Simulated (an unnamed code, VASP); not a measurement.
## KBr in two plane-wave programs

One calculation is typed for both programs; each brings its own data sets and cutoff. How far apart do they land? The cell is taken from a series of VASP runs on this material, whose earlier steps may have relaxed, scaled or displaced it; both programs get it as it stands. Other levels of theory on this material are compared in a session of their own.

Method: plane waves, with VASP 6.6.1 beside it; band structure at LDA, in the unnamed code.

**1. The starting structure**

It takes space group P4/mmm (No. 123, tetragonal). Conventional cell: a = 4.043 Å, b = 4.043 Å, c = 4.064 Å, α = 90.00°, β = 90.00°, γ = 90.00°. Nearest to K lie 8 Br at 3.51 Å. Nearest to Br lie 8 K at 3.51 Å. Farther neighbours and most contacts between anions are not listed.

**2. The unnamed code: band structure, LDA**

The unnamed code runs on its default PAW (the set named soft_2) files.

Levels along a path test the potential and the projectors away from the mesh points.

input.yaml

```yaml
crystal:
  lattice:
    - [4.063716495, 0.0, 0.0]
    - [0.0, 4.043499, 0.0]
    - [0.0, 0.0, 4.043499]
  atoms:
    - { symbol: K, position: [0.0, 0.0, 0.0] }
    - { symbol: Br, position: [0.5, 0.5, 0.5] }
hamiltonian:
  xc: lda
  pseudopotentials: { kind: paw }
kpoints:
  mp_grid: { grid: [8, 8, 8] }
  band_path:
    path:
      - [0.0, 0.0, 0.0]
      - [0.0, 0.0, 0.13333]
      - [0.0, 0.0, 0.3]
      - [0.0, 0.0, 0.46667]
      - [0.0, 0.1, 0.5]
      - [0.0, 0.26667, 0.5]
      - [0.0, 0.43333, 0.5]
      - [0.0, 0.43333, 0.43333]
      - [0.0, 0.26667, 0.26667]
      - [0.0, 0.1, 0.1]
      - [0.03333, 0.0, 0.0]
      - [0.2, 0.0, 0.0]
      - [0.36667, 0.0, 0.0]
      - [0.5, 0.0, 0.0]
      - [0.5, 0.0, 0.16667]
      - [0.5, 0.0, 0.3]
      - [0.5, 0.0, 0.46667]
      - [0.5, 0.0, 0.5]
      - [0.5, 0.1, 0.5]
      - [0.5, 0.26667, 0.5]
      - [0.5, 0.43333, 0.5]
      - [0.5, 0.43333, 0.43333]
      - [0.5, 0.26667, 0.26667]
      - [0.5, 0.1, 0.1]
      - [0.03333, 0.0, 0.5]
      - [0.2, 0.0, 0.5]
      - [0.36667, 0.0, 0.5]
      - [0.0, 0.5, 0.5]
      - [0.16667, 0.5, 0.5]
      - [0.33333, 0.5, 0.5]
      - [0.5, 0.5, 0.5]
    npoints: 1
scf:
  occupations: { method: gaussian, width: 0.02 }
  n_extra_bands: 7
output:
  forces: true
  stress: true
  eigenvalues: true
```

Run with:

```console
dft run input.yaml --threads 2 --pin off --max-ram 4608MiB --backend cpu --events-out ev --progress --plain --runs-dir out
```

Numbers of over 12 decimals in the logs are rounded to 6 here.

The log of the run:

```text
scf.n_extra_bands = 7 over 8 filled bands (N_el = 16.0): the run solves 15 bands
Engine: dft, aarch64-unknown-linux-gnu
Pseudopotentials: kind: paw
Pseudopotential: K, paw, valence charge 9, recommended cutoff 420 eV (normal), K.paw
Pseudopotential: Br, paw, valence charge 7, recommended cutoff 420 eV (normal), Br.paw
Functional definition: SPW92
  exchange = slater_x
  correlation = pw_c
Crystal: 2 atoms, lattice volume = 66.441 Å³
Basis set: ecut = 420 eV, 1325 PW (Γ)
Bands: 15, of which v1, the nominal top of the filled ones, is band 8 counted from 1 (7 counted from 0)
Symmetry: 16 space group operations
Space group: P4/mmm (ITA 123), of the structure as read, at distance tolerance 4.1e-5 Å
k-points: 75 of 512
Non-local potential: K, projectors of the file, l = 0: 3, l = 1: 2, l = 2: 2
Non-local potential: Br, projectors of the file, l = 0: 2, l = 1: 2, l = 2: 2
PAW form: soft (Blöchl's): semilocal exchange-correlation on the pseudo side does not see the compensation charge
PAW frozen core: K, regenerated for the run's functional, and the local potential with it (the file was generated under x = pbe(κ = 0.804, μ = 0.219515), c = pbe(β = 0.066725))
PAW frozen core: Br, regenerated for the run's functional, and the local potential with it (the file was generated under x = pbe(κ = 0.804, μ = 0.219515), c = pbe(β = 0.066725))
PAW one-centre angular grid: K, 110 points (default); XC on 64 Gauss nodes
PAW one-centre angular grid: Br, 110 points (default); XC on 64 Gauss nodes
Initial density: superposition of atomic densities (neutral atoms: chi_scale 0, normalization atom), corrected by the library's trained network
Initial wavefunctions: pseudopotential atomic-orbital guess
Functional: x = slater, c = lda
SCF iter   1: F=—  HF=-4193.479196 eV  |F-HF|=—  |Δ(HF+E_count)|=         —  Δρ=4.89e-3  dr2=1.10e-2  ethr=1.77e-3  ⟨swp⟩=7.9  Hψ=7660  notcnv=0
preconditioner: auto → none  [insulator: Δε(μ)=3.397 eV  Ē_g=15.467 eV  σ=0.020 eV  W_gap=1.00  n_scr=6 (ndim 8)  ℏωp=17.0 eV  f_vac=0.010  D(μ)=0.00/eV (n_scr^D=0)  ε∞_Penn≈2.2]
SCF iter   2: F=—  HF=-4193.476309 eV  |F-HF|=—  |Δ(HF+E_count)|=   2.89e-3  Δρ=2.40e-3  dr2=1.82e-3  ethr=6.85e-5  ⟨swp⟩=2.5  Hψ=2367  notcnv=0  defer=96
SCF iter   3: F=—  HF=-4193.475887 eV  |F-HF|=—  |Δ(HF+E_count)|=   4.22e-4  Δρ=2.98e-4  dr2=6.77e-5  ethr=1.14e-5  ⟨swp⟩=1.0  Hψ=1025  notcnv=0  defer=98
SCF iter   4: F=—  HF=-4193.475872 eV  |F-HF|=—  |Δ(HF+E_count)|=   1.52e-5  Δρ=5.03e-5  dr2=1.69e-6  ethr=4.23e-7  ⟨swp⟩=2.0  Hψ=1351  notcnv=0  defer=98
iter 5 did not close the SCF: its close was put off for the readings that it lacked (scf_convergence_deferred on its scf_iter line)
SCF iter   5: F=-4193.475872 eV  HF=-4193.475872 eV  |F-HF|=1.75e-9  |Δ(HF+E_count)|=   4.91e-7  Δρ=1.63e-5  dr2=3.93e-8  ethr=1.06e-8  ⟨swp⟩=2.2  Hψ=1545  notcnv=0  defer=98
SCF iter   6: F=-4193.475872 eV  HF=-4193.475872 eV  |F-HF|=8.30e-10  |Δ(HF+E_count)|=   4.07e-9  Δρ=2.11e-6  dr2=1.57e-9  ethr=2.45e-10  ⟨swp⟩=7.1  Hψ=5505  notcnv=0
SCF 1 converged in 6 iterations: F = -4193.475872 eV  dr2 = 1.57e-9
  greatest PAW one-centre occupation: 0.985 electrons in one spin orbital (limit 2), on the K atom at site 0 (counted from 0), in its partial waves of l = 0
NSCF: frozen V_eff on 31 k-points
SCF converged after 6 iterations
Free energy (F): -4193.475872 eV
Harris-Foulkes:  -4193.475872 eV  (|F-HF|=8.30e-10)
Internal energy: -4193.475872 eV  (E = F + TS)
E sigma→0 (E₀):  -4193.475872 eV
Fermi energy:    3.701793 eV
--- Per-component energies (eV) ---
  E_band       = -128.034015
  E_kinetic    = 387.052614
  E_local      = -779.080100  (includes V_loc(G=0)·N_el)
  E_nonlocal   = 86.903661
  E_hartree    = 244.090650
  E_xc         = -394.357986
  E_vxc        = -268.589767  (∫ρ·V_xc dr)
  E_paw        = -2903.251997  (= ΣΔE_a)
  E_vpaw       = -42.502004  (= ΣTr[D̂ρ^β])
  E_aug_tail   = -0.000003  (compensation charges beyond the density's cutoff)
  E_ewald      = -835.296724
  E_core_change = 0.464011  (= ΣΔE_core)
  E_smearing   = -0.000000  (= −TS)
  E_closure    = 0.000000  (closes the sum)
  Σ components = -4193.475872   (vs F -4193.475872, Δ=0.00e0)
--- Forces (eV/Å), atoms counted from 1 ---
  atom   1  K      0.00000000     0.00000000     0.00000000
  atom   2  Br     0.00000000    -0.00000000     0.00000000
  max |Σ_I F_I| component: 2.23e-29 eV/Å
--- Stress (GPa, compression-positive) ---
       -2.802818      -0.000000       0.000000
       -0.000000      -2.632787       0.000000
        0.000000       0.000000      -2.632787
  P = ⅓ Tr σ = -2.6895 GPa (-26.895 kbar)
--- Band table (eV; the first three rows and the last of 75) ---
  k-point 0: bands = [... 4 lower, -9.9779, 1.6827, 1.7121, 1.7121, 5.4269, 7.5561, 7.5766, 11.4259, ... 3 higher]
  k-point 1: bands = [... 4 lower, -9.9580, 1.3563, 1.6868, 1.7165, 5.8169, 7.6804, 7.8977, 11.3680, ... 3 higher]
  k-point 2: bands = [... 4 lower, -9.9080, 0.6869, 1.6963, 1.7267, 6.6436, 8.0265, 8.6703, 11.2849, ... 3 higher]
  k-point 74: bands = [... 4 lower, -10.0892, 0.5163, 0.5163, 0.5261, 9.0572, 9.0661, 9.0661, 11.0933, ... 3 higher]
```

Elapsed: 2.9 s, on 2 threads of Arm Neoverse V1, shared host; peak memory 0.34 GiB.

Reading the cycles: dr2 is the Hartree energy of the density residual (eV), the measure of convergence; HF is the Harris–Foulkes estimate of the energy, which meets the free energy F at convergence.

**3. VASP: band structure, LDA**

The same cell, functional (in two slightly different forms), mesh and smearing now go to VASP, with its own data sets and cutoff.

Lines of VASP's logs that name or quote its potential files are left out.

INCAR

```
SYSTEM = KBr
PREC = Accurate
ENCUT = 400
EDIFF = 1E-06
NELM = 100
ISMEAR = 0
SIGMA = 0.02
LREAL = .FALSE.
ALGO = Normal
GGA = CA
NBANDS = 20
LORBIT = 11
LWAVE = .FALSE.
LCHARG = .FALSE.
KPAR = 4
ISIF = 2
```

POSCAR

```
KBr
1.0
    4.0637164950      0.0000000000      0.0000000000
    0.0000000000      4.0434990000      0.0000000000
    0.0000000000      0.0000000000      4.0434990000
K Br
1 1
Direct
    0.0000000000      0.0000000000      0.0000000000
    0.5000000000      0.5000000000      0.5000000000
```

KPOINTS

```
Automatic mesh
0
Gamma
8 8 8
0 0 0
```

KPOINTS_OPT

```
Line mode
16
Line-mode
Reciprocal
  0.00000000   0.00000000   0.00000000 GAMMA
  0.00000000   0.00000000   0.50000000 X

  0.00000000   0.00000000   0.50000000 X
  0.00000000   0.50000000   0.50000000 M

  0.00000000   0.50000000   0.50000000 M
  0.00000000   0.00000000   0.00000000 GAMMA

  0.00000000   0.00000000   0.00000000 GAMMA
  0.50000000   0.00000000   0.00000000 Z

  0.50000000   0.00000000   0.00000000 Z
  0.50000000   0.00000000   0.50000000 R

  0.50000000   0.00000000   0.50000000 R
  0.50000000   0.50000000   0.50000000 A

  0.50000000   0.50000000   0.50000000 A
  0.50000000   0.00000000   0.00000000 Z

  0.00000000   0.00000000   0.50000000 X
  0.50000000   0.00000000   0.50000000 R

  0.00000000   0.50000000   0.50000000 M
  0.50000000   0.50000000   0.50000000 A
```

PAW data sets: K_sv and Br (LDA family, release 64).

Run with:

```console
mpirun -np 4 vasp_std
```

The log of the run:

```text
[banner, memory and clock lines left out]
running    4 mpi-ranks, on    1 nodes
 distrk:  each k-point on    1 cores,    4 groups
 distr:  one band on    1 cores,    1 groups

 POSCAR found type information on POSCAR K Br
 POSCAR found :  2 types and       2 ions
 LDA part: xc-table for (Slater(with rela. corr.)+CA(PZ))
 , standard interpolation
 POSCAR, INCAR and KPOINTS ok, starting setup
 FFT: planning ... GRIDC
 FFT: planning ... GRID_SOFT
 FFT: planning ... GRID
 WAVECAR not read
 entering main loop
       N       E                     dE             d eps       ncg     rms          rms(c)
DAV:   1     0.885492086310E+02    0.88549E+02   -0.57147E+03  3016   0.579E+02
DAV:   2    -0.208029440155E+01   -0.90630E+02   -0.84967E+02  3812   0.181E+02
DAV:   3    -0.673271795356E+01   -0.46524E+01   -0.46249E+01  3784   0.341E+01
DAV:   4    -0.688817561431E+01   -0.15546E+00   -0.15531E+00  4456   0.578E+00
DAV:   5    -0.688940369460E+01   -0.12281E-02   -0.12281E-02  3804   0.573E-01    0.269E+00
DAV:   6    -0.671668956581E+01    0.17271E+00   -0.94359E-02  3512   0.163E+00    0.208E+00
DAV:   7    -0.668148564891E+01    0.35204E-01   -0.43654E-02  3936   0.121E+00    0.102E+00
DAV:   8    -0.667904050983E+01    0.24451E-02   -0.89404E-03  3900   0.534E-01    0.108E-01
DAV:   9    -0.667894501972E+01    0.95490E-04   -0.35831E-04  4100   0.122E-01    0.672E-02
DAV:  10    -0.667896504467E+01   -0.20025E-04   -0.74561E-05  3476   0.585E-02    0.935E-03
DAV:  11    -0.667896499828E+01    0.46387E-07   -0.35182E-06  3948   0.962E-03
   1 F= -.66789650E+01 E0= -.66789650E+01  d E =-.299620E-37
 Start KPOINTS_OPT (optional k-point list driver)
k-point batch [1-75\144]
       N       E                     dE             ncg
DAV:   1    -0.571764345418E+04   -0.26295E+05     3000
DAV:   2    -0.126293045671E+05   -0.69117E+04     3816
DAV:   3    -0.129815991437E+05   -0.35229E+03     3856
DAV:   4    -0.129936213632E+05   -0.12022E+02     4396
DAV:   5    -0.129937177046E+05   -0.96341E-01     3764
DAV:   6    -0.129937198870E+05   -0.21824E-02     4432
DAV:   7    -0.129937198981E+05   -0.11068E-04     3680
DAV:   8    -0.129937198982E+05   -0.15159E-06     2384
k-point batch [76-144\144]
       N       E                     dE             ncg
DAV:   1    -0.363953771321E+04   -0.37618E+05     2760
DAV:   2    -0.950476941964E+04   -0.58652E+04     3656
DAV:   3    -0.979472966997E+04   -0.28996E+03     3504
DAV:   4    -0.980451595713E+04   -0.97863E+01     4152
DAV:   5    -0.980458391830E+04   -0.67961E-01     3452
DAV:   6    -0.980458525007E+04   -0.13318E-02     4164
DAV:   7    -0.980458525587E+04   -0.57987E-05     3152
DAV:   8    -0.980458525602E+04   -0.15561E-06     2420
```

OUTCAR, selected parts (step 3):

```text
ion  position               nearest neighbor table
   1  0.000  0.000  0.000-
   2  0.500  0.500  0.500-

  LATTYP: Found a simple tetragonal cell.
 ALAT       =     4.0434990000
 C/A-ratio  =     1.0050000000

 Subroutine GETGRP returns: Found 16 space group operations
 (whereof 16 operations were pure point group operations)

The static configuration has the point symmetry D_4h.

 Found     75 irreducible k-points:

   k-points           NKPTS =     75   k-points in BZ     NKDIM =     75   number of bands    NBANDS=     20

   dimension x,y,z NGX =    28 NGY =   28 NGZ =   28
   dimension x,y,z NGXF=    56 NGYF=   56 NGZF=   56

   ENCUT  =  400.0 eV  29.40 Ry    5.42 a.u.   6.63  6.59  6.59*2*pi/ulx,y,z

   NELECT =      16.0000    total number of electrons

 k-points in reciprocal lattice and weights: Automatic mesh
   0.00000000  0.00000000  0.00000000       0.002
   0.12500000  0.00000000  0.00000000       0.004
   0.25000000  0.00000000  0.00000000       0.004
   0.37500000  0.00000000  0.00000000       0.004
   0.50000000  0.00000000  0.00000000       0.002
   0.00000000  0.12500000  0.00000000       0.008
   0.12500000  0.12500000  0.00000000       0.016
   0.25000000  0.12500000  0.00000000       0.016
   0.37500000  0.12500000  0.00000000       0.016
[...]
0.37500000  0.50000000  0.50000000       0.004
   0.50000000  0.50000000  0.50000000       0.002

 average (electrostatic) potential at core
       1 -36.2108       2 -70.3845

 E-fermi :  -0.7692

 k-point     1 :       0.0000    0.0000    0.0000
  band No.  band energies     occupation
    ...
      4     -12.8891      2.00000
      5     -12.8891      2.00000
      6      -1.2385      2.00000
      7      -1.2091      2.00000
      8      -1.2091      2.00000
      9       2.5149      0.00000
     10       4.6241      0.00000
     11       4.6445      0.00000
     12       8.5365      0.00000
     13       8.5365      0.00000
    ...

 k-point     2 :       0.1250    0.0000    0.0000
  band No.  band energies     occupation
    ...
      4     -12.8862      2.00000
      5     -12.8669      2.00000
      6      -1.5877      2.00000
      7      -1.2057      2.00000
      8      -1.2057      2.00000
      9       2.9057      0.00000
     10       4.7624      0.00000
     11       4.9428      0.00000
     12       8.4834      0.00000
     13       8.4834      0.00000
    ...

 k-point     3 :       0.2500    0.0000    0.0000
  band No.  band energies     occupation
    ...
      4     -12.8792      2.00000
      5     -12.8104      2.00000
      6      -2.2463      2.00000
      7      -1.1976      2.00000
      8      -1.1976      2.00000
      9       3.7346      0.00000
     10       5.1036      0.00000
     11       5.7072      0.00000
     12       8.4110      0.00000
     13       8.4110      0.00000
    ...

  Total       -1.1666055     -1.0960464     -1.0960464      0.0000000      0.0000000      0.0000000
  in kB      -28.1317360    -26.4302601    -26.4302601      0.0000000      0.0000000      0.0000000
  external PRESSURE =     -26.9974187 kB  Pullay stress =       0.0000000 kB

  energy-cutoff  :      400.00
  volume of cell :       66.44
      direct lattice vectors                 reciprocal lattice vectors
     4.063716495  0.000000000  0.000000000     0.246080159  0.000000000  0.000000000
     0.000000000  4.043499000  0.000000000     0.000000000  0.247310559  0.000000000
     0.000000000  0.000000000  4.043499000     0.000000000  0.000000000  0.247310559

 POSITION                                       TOTAL-FORCE (eV/Angst)
 -----------------------------------------------------------------------------------
      0.00000      0.00000      0.00000         0.000000      0.000000      0.000000
      2.03186      2.02175      2.02175         0.000000      0.000000      0.000000
 -----------------------------------------------------------------------------------
    total drift:                               -0.000000      0.000000      0.000000

  FREE ENERGIE OF THE ION-ELECTRON SYSTEM (eV)
  ---------------------------------------------------
  free  energy   TOTEN  =        -6.6789649983 eV

  energy  without entropy=       -6.6789649983  energy(sigma->0) =       -6.67896500

 total charge
# of ion       s       p       d       tot
------------------------------------------
    1        1.953   5.553   0.021   7.526
    2        1.603   3.257   0.002   4.861
--------------------------------------------------
tot          3.556   8.809   0.023  12.388

[... 3 further parts left out ...]
```

The run ends at a pressure of -2.70 GPa.

**4. Differences**

Known differences besides the potentials themselves: the two LDA forms differ slightly; the cutoff is 420 eV in the unnamed code and 400 eV in VASP; VASP's log shows a relativistic correction to its local exchange, the unnamed code's none. Total energies have different zeros and are not compared.

Compared:

```tsv
quantity	unnamed code	VASP	difference
pressure (GPa)	-2.69	-2.70	+0.01
gap over the path points (eV)	3.450	3.459	-0.009
```

Levels at points of the path, from each program's valence-band top (eV; 3 filled, then empty):

```tsv
k (reciprocal lattice)	unnamed code	VASP
0.000 0.000 0.000	-0.29 -0.26 -0.26 3.45 5.58 5.60	-0.29 -0.27 -0.27 3.46 5.57 5.59
0.000 0.000 0.133	-0.66 -0.29 -0.26 3.89 5.72 5.96	-0.66 -0.29 -0.26 3.90 5.71 5.95
0.000 0.000 0.300	-1.53 -0.28 -0.24 5.04 6.24 7.00	-1.54 -0.28 -0.25 5.04 6.23 7.00
0.000 0.000 0.467	-2.00 -0.27 -0.24 6.07 6.87 7.34	-2.00 -0.27 -0.24 6.08 6.86 7.34
0.000 0.100 0.500	-1.96 -0.38 -0.25 6.21 6.79 7.28	-1.97 -0.38 -0.25 6.22 6.79 7.29
0.000 0.267 0.500	-1.70 -0.95 -0.14 5.77 6.34 8.08	-1.70 -0.95 -0.14 5.76 6.34 8.09
0.000 0.433 0.500	-1.45 -1.38 -0.03 4.99 6.22 7.86	-1.45 -1.38 -0.03 4.98 6.22 7.86
0.000 0.433 0.433	-1.43 -1.38 -0.04 5.06 6.23 7.87	-1.43 -1.38 -0.04 5.06 6.23 7.87
0.000 0.267 0.267	-1.29 -0.99 -0.20 5.53 6.31 7.58	-1.30 -0.99 -0.20 5.53 6.30 7.58
0.000 0.100 0.100	-0.56 -0.41 -0.29 3.95 5.80 5.95	-0.56 -0.42 -0.29 3.96 5.79 5.94
```

Among the levels compared at these points, filled levels agree within 3 meV and empty ones within 11 meV. The unnamed code's pressure holds a Pulay correction of 0.01 GPa; VASP's holds none.

**5. Outcome**

```yaml
difference_in_gap_over_the_path_points_band_structure_lda: -0.0091 eV
```

**Reading.** The difference in gap over the path points is -0.0091 eV (band structure, LDA), within the 0.08 eV picked in this series as the mark of a large difference. 7 further runs of this series are not shown here. Such differences can come from data sets, numerical settings and the points named under the comparisons, not from the functional's error against experiment.

[Lines on the potential files, build, host, timing and source positions are cut from VASP's logs without a mark.]

[Logs are printed without paths, hosts, clocks, repeated set-up lines and the standing remarks that a program may print on its own settings, such as how far it seeks lower states.]

[Hosts, paths, dates, database ids (printed as entryN), source tags and the programs' standing remarks are cut or masked in the printed files.]
